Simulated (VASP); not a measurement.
# In2Ag (I4/mcm) in VASP: single point with r2SCAN

Aim: the single point of In2Ag with r2SCAN.

Everything below comes from runs of VASP 6.6.1. Logs are shortened: lines on timing, memory, paths and dates and some standing lists are left out, and cuts for length are marked.

## Step 1: The cell of the first run

Symmetry: I4/mcm, No. 140, tetragonal system. Conventional cell: a = 6.722 Å, b = 6.722 Å, c = 5.603 Å, α = 90.00°, β = 90.00°, γ = 90.00°. In (site symmetry m2m) has 4 Ag at 2.90 Å and 11 In at 2.94 to 3.60 Å within 3.8 Å. Within 3.7 Å of Ag (site symmetry 422) lie 2 Ag at 2.80 Å and 8 In at 2.90 Å.

## Step 2: Single point, r2SCAN (21.10 Å³/atom)

Contents of POSCAR:

```
In2Ag
1.0
   -3.3610413515      3.3610413515      2.8016833278
    3.3610413515     -3.3610413515      2.8016833278
    3.3610413515      3.3610413515     -2.8016833278
In Ag
4 2
Direct
    0.1545733360      0.6545733360      0.8091466720
    0.6545733360      0.8454266640      0.5000000000
    0.8454266640      0.3454266640      0.1908533280
    0.3454266640      0.1545733360      0.5000000000
    0.7500000000      0.7500000000      0.0000000000
    0.2500000000      0.2500000000      0.0000000000
```

Contents of INCAR.step1:

```
SYSTEM = In2Ag
PREC     = Accurate       ! precision mode
ENCUT    = 520            ! plane-wave cutoff, eV
ISMEAR   = 0              ! smearing method
SIGMA    = 0.1            ! smearing width, eV
LREAL    = .FALSE.        ! projectors in reciprocal space
LASPH    = .TRUE.         ! aspherical terms in the spheres
NELM     = 100            ! most SCF steps
NBANDS   = 46             ! bands
GGA      = PE             ! functional
ALGO     = Normal         ! electronic algorithm
EDIFF    = 1E-4           ! SCF threshold, eV
LWAVE    = .TRUE.         ! write WAVECAR
LCHARG   = .FALSE.        ! write CHGCAR
```

Contents of INCAR.step2:

```
SYSTEM = In2Ag
PREC     = Accurate       ! precision mode
ENCUT    = 520            ! plane-wave cutoff, eV
EDIFF    = 1E-6           ! SCF threshold, eV
ISMEAR   = 0              ! smearing method
SIGMA    = 0.1            ! smearing width, eV
LREAL    = .FALSE.        ! projectors in reciprocal space
LASPH    = .TRUE.         ! aspherical terms in the spheres
NELM     = 100            ! most SCF steps
ALGO     = Normal         ! electronic algorithm
ISIF     = 2              ! what is computed and relaxed
LWAVE    = .FALSE.        ! write WAVECAR
LCHARG   = .FALSE.        ! write CHGCAR
METAGGA  = R2SCAN         ! meta-GGA
LMIXTAU  = .TRUE.       
NBANDS   = 46             ! bands
ISTART   = 1
```

Contents of KPOINTS:

```
regular mesh
0
G
  8 8 8
  0 0 0
```

Potentials or basis: VASP PAW PBE potentials, release 64 (In_d, Ag).

On the command line:

```bash
$ cat potpaw_PBE.64/In_d/POTCAR potpaw_PBE.64/Ag/POTCAR > POTCAR
$ cp INCAR.step1 INCAR
$ mpirun -np 1 vasp_std > vasp.out
$ cp INCAR.step2 INCAR
$ mpirun -np 1 vasp_std > vasp.out
```

OUTCAR:

```text
SYSTEM = In2Ag
   PREC = Accurate
   ENCUT = 520
   EDIFF = 1E-6
   ISMEAR = 0
   LREAL = .FALSE.
   LASPH = .TRUE.
   NELM = 100
   ISIF = 2
   METAGGA = R2SCAN
   ISTART = 1

 ion  position               nearest neighbor table
   1  0.155  0.655  0.809-   5 2.90   6 2.90   5 2.90   6 2.90   3 2.94   3 3.34   3 3.34   4 3.49
                             2 3.49   2 3.49   4 3.49   4 3.60   2 3.60   2 3.60   4 3.60
   2  0.655  0.845  0.500-   6 2.90   5 2.90   5 2.90   6 2.90   4 2.94   4 3.34   4 3.34   3 3.49
                             1 3.49   1 3.49   3 3.49   1 3.60   3 3.60   1 3.60   3 3.60
   3  0.845  0.345  0.191-   5 2.90   6 2.90   5 2.90   6 2.90   1 2.94   1 3.34   1 3.34   2 3.49
                             4 3.49   4 3.49   2 3.49   2 3.60   4 3.60   4 3.60   2 3.60
   4  0.345  0.155  0.500-   5 2.90   6 2.90   6 2.90   5 2.90   2 2.94   2 3.34   2 3.34   1 3.49
                             1 3.49   3 3.49   3 3.49   1 3.60   3 3.60   3 3.60   1 3.60
   5  0.750  0.750  0.000-   6 2.80   6 2.80   2 2.90   3 2.90   4 2.90   2 2.90   4 2.90   1 2.90
                             1 2.90   3 2.90
   6  0.250  0.250  0.000-   5 2.80   5 2.80   3 2.90   4 2.90   2 2.90   4 2.90   2 2.90   1 2.90
                             3 2.90   1 2.90

  LATTYP: Found a body centered tetragonal cell.
 ALAT       =     6.7220827030
 C/A-ratio  =     0.8335759768

  Lattice vectors:

 A1 = (  -3.3610413515,   3.3610413515,   2.8016833278)
 A2 = (   3.3610413515,  -3.3610413515,   2.8016833278)
 A3 = (   3.3610413515,   3.3610413515,  -2.8016833278)

Analysis of symmetry for initial positions (statically):
=====================================================================
 Subroutine PRICEL returns:
 Original cell was already a primitive cell.

 Routine SETGRP: Setting up the symmetry group for a
 body centered tetragonal supercell.

 Subroutine GETGRP returns: Found 16 space group operations
 (whereof  8 operations were pure point group operations)
 out of a pool of 16 trial point group operations.

The static configuration has the point symmetry C_4h.
 The point group associated with its full space group is D_4h.

Analysis of symmetry for dynamics (positions and initial velocities):
=====================================================================
 Subroutine PRICEL returns:
 Original cell was already a primitive cell.

 Routine SETGRP: Setting up the symmetry group for a
 body centered tetragonal supercell.

 Subroutine GETGRP returns: Found 16 space group operations
 (whereof  8 operations were pure point group operations)
 out of a pool of 16 trial point group operations.

[... 115 lines left out ...]
   ISIF   =      2    stress and relaxation
   ISYM   =      2    0-nonsym 1-usesym 2-fastsym
   POTIM  = 0.5000    time-step for ionic-motion
   TEBEG  =    0.0;   TEEND  =   0.0 temperature during run
   PSTRESS=    0.0 pullay stress
   NELECT =      74.0000    total number of electrons
   NUPDOWN=      -1.0000    fix difference up-down
   EMIN   =  10.00;   EMAX   =-10.00  energy-range for DOS
   EFERMI =   0.00;   METHOD = LEGACY
   ISMEAR =     0;   SIGMA  =   0.10  broadening in eV -4-tet -1-fermi 0-gaus
   EFERMI_NEDOS =   21; number of points for ismear=-14 and -15
   IALGO  =     38    algorithm
   IMIX   =      4    mixing-type and parameters
     AMIX     =   0.40;   BMIX     =  1.00
     AMIX_MAG =   1.60;   BMIX_MAG =  1.00
  volume/ion in A,a.u.               =      21.10       142.39
  Fermi-wavevector in a.u.,A,eV,Ry     =   1.368810  2.586676 25.492429  1.873641
  Thomas-Fermi vector in A             =   2.494741
   LORBIT       =      0    0 simple, 1 ext, 2 COOP (PROOUT), +10 PAW based schemes
   METAGGA = R2SCAN    functional components
   LHFCALC =     F    Hartree Fock is set to
   AEXX    =    0.0000 exact exchange contribution
   IVDW    =     0    specifies the selected vdW correction
   LEPSILON=     F    determine dielectric tensor
   LRPA    =     F    only Hartree local field effects (RPA)
 non-spin polarized calculation
 Gauss-broadening in eV      SIGMA  =   0.10
  energy-cutoff  :      520.00
  volume of cell :      126.60
 maximum number of plane-waves:      3439
 NGX is ok and might be reduce to    42
   NGX = 21   NGY = 21   NGZ = 21

 number of electron      74.0000008 magnetization

 Free energy of the ion-electron system (eV)
  ---------------------------------------------------
  ext. energy  EPLUGINS =         0.00000000
  ---------------------------------------------------
  free energy    TOTEN  =      -133.12685887 eV

  energy without entropy =     -133.11312806  energy(sigma->0) =     -133.11999346

 E-fermi :   8.8978     XC(G=0): -12.0952

 val. band max:        8.8934321212   @ k =  -0.3750   0.1250   0.0000
 cond. band min:       8.9198233702   @ k =   0.3750   0.3750  -0.0000
 fundamental gap:      0.0263912489
 Fermi energy:         8.8978038894

 k-point     1 :       0.0000    0.0000    0.0000
  band No.  band energies     occupation
      1      -6.5047      2.00000
      2      -6.4930      2.00000
      3      -6.4559      2.00000
      4      -6.4406      2.00000
      5      -6.4406      2.00000
      6      -6.4086      2.00000
[... 1165 lines left out ...]
     45      14.5378      0.00000
     46      14.5378      0.00000

 [... further k-points ...]

------------------------ aborting loop because EDIFF is reached ----------------------------------------

  FORCE on cell =-STRESS in cart. coord.  units (eV):
  Direction    XX          YY          ZZ          XY          YZ          ZX
  --------------------------------------------------------------------------------------
  -------------------------------------------------------------------------------------
  Total        3.6615142      3.6615142      3.6216175      0.0000000     -0.0000000      0.0000000
  in kB       46.3387755     46.3387755     45.8338578      0.0000000     -0.0000000      0.0000000
  external PRESSURE =      46.1704696 kB  Pullay stress =       0.0000000 kB

 VOLUME and BASIS-vectors are now :
 -----------------------------------------------------------------------------
  energy-cutoff  :      520.00
  volume of cell :      126.60
      direct lattice vectors                 reciprocal lattice vectors
    -3.361041351  3.361041351  2.801683328     0.000000000  0.148763418  0.178464138
     3.361041351 -3.361041351  2.801683328     0.148763418  0.000000000  0.178464138
     3.361041351  3.361041351 -2.801683328     0.148763418  0.148763418  0.000000000

 POSITION                                       TOTAL-FORCE (eV/Angst)
 -----------------------------------------------------------------------------------
      4.40010      1.03905      0.00000        -0.001457     -0.001457      0.000000
      2.32199      1.03905      2.80168         0.001457     -0.001457     -0.000000
     -1.03905      2.32199      2.80168         0.001457      0.001457     -0.000000
      1.03905      2.32199      0.00000        -0.001457      0.001457     -0.000000
      0.00000      0.00000      4.20252         0.000000     -0.000000      0.000000
      0.00000      0.00000      1.40084        -0.000000     -0.000000      0.000000
 -----------------------------------------------------------------------------------
    total drift:                               -0.000000      0.000000      0.000000

  FREE ENERGIE OF THE ION-ELECTRON SYSTEM (eV)
  ---------------------------------------------------
  free  energy   TOTEN  =      -133.1268588701 eV

  energy  without entropy=     -133.1131280585  energy(sigma->0) =     -133.11999346
```

OUTCAR.step1:

```text
SYSTEM = In2Ag
   PREC = Accurate
   ENCUT = 520
   ISMEAR = 0
   LREAL = .FALSE.
   LASPH = .TRUE.
[... 1422 lines left out ...]
      1.03905      2.32199      0.00000        -0.013347      0.013347      0.000000
      0.00000      0.00000      4.20252         0.000000      0.000000     -0.000000
      0.00000      0.00000      1.40084        -0.000000      0.000000     -0.000000
 -----------------------------------------------------------------------------------
    total drift:                               -0.000000      0.000000      0.000000

  FREE ENERGIE OF THE ION-ELECTRON SYSTEM (eV)
  ---------------------------------------------------
  free  energy   TOTEN  =       -15.5951533908 eV

  energy  without entropy=      -15.5804378983  energy(sigma->0) =      -15.58779564
```

Wall time 13 min (1 thread of Intel Xeon 6975P-C (Granite Rapids), shared host); peak memory 0.45 GiB.

What came out:

```
Free energy            : -133.1269 eV
Pressure               : 4.6 GPa
Band gap on the k mesh : zero (bands 37 and 38 overlap by 3.41 eV)
```

Forces in eV/Å, atoms in the order of the input:
```
In  -0.001 -0.001  0.000
In   0.001 -0.001  0.000
In   0.001  0.001  0.000
In  -0.001  0.001  0.000
Ag   0.000  0.000  0.000
Ag   0.000  0.000  0.000
```

Caveat: the cell stands under pressure; the PAW data sets were made with another functional, which shifts forces and pressure a little; spin-orbit coupling is left out, which moves the levels of the heavy elements.

The gap in the log of VASP goes by the Fermi energy; the results here count the filled bands.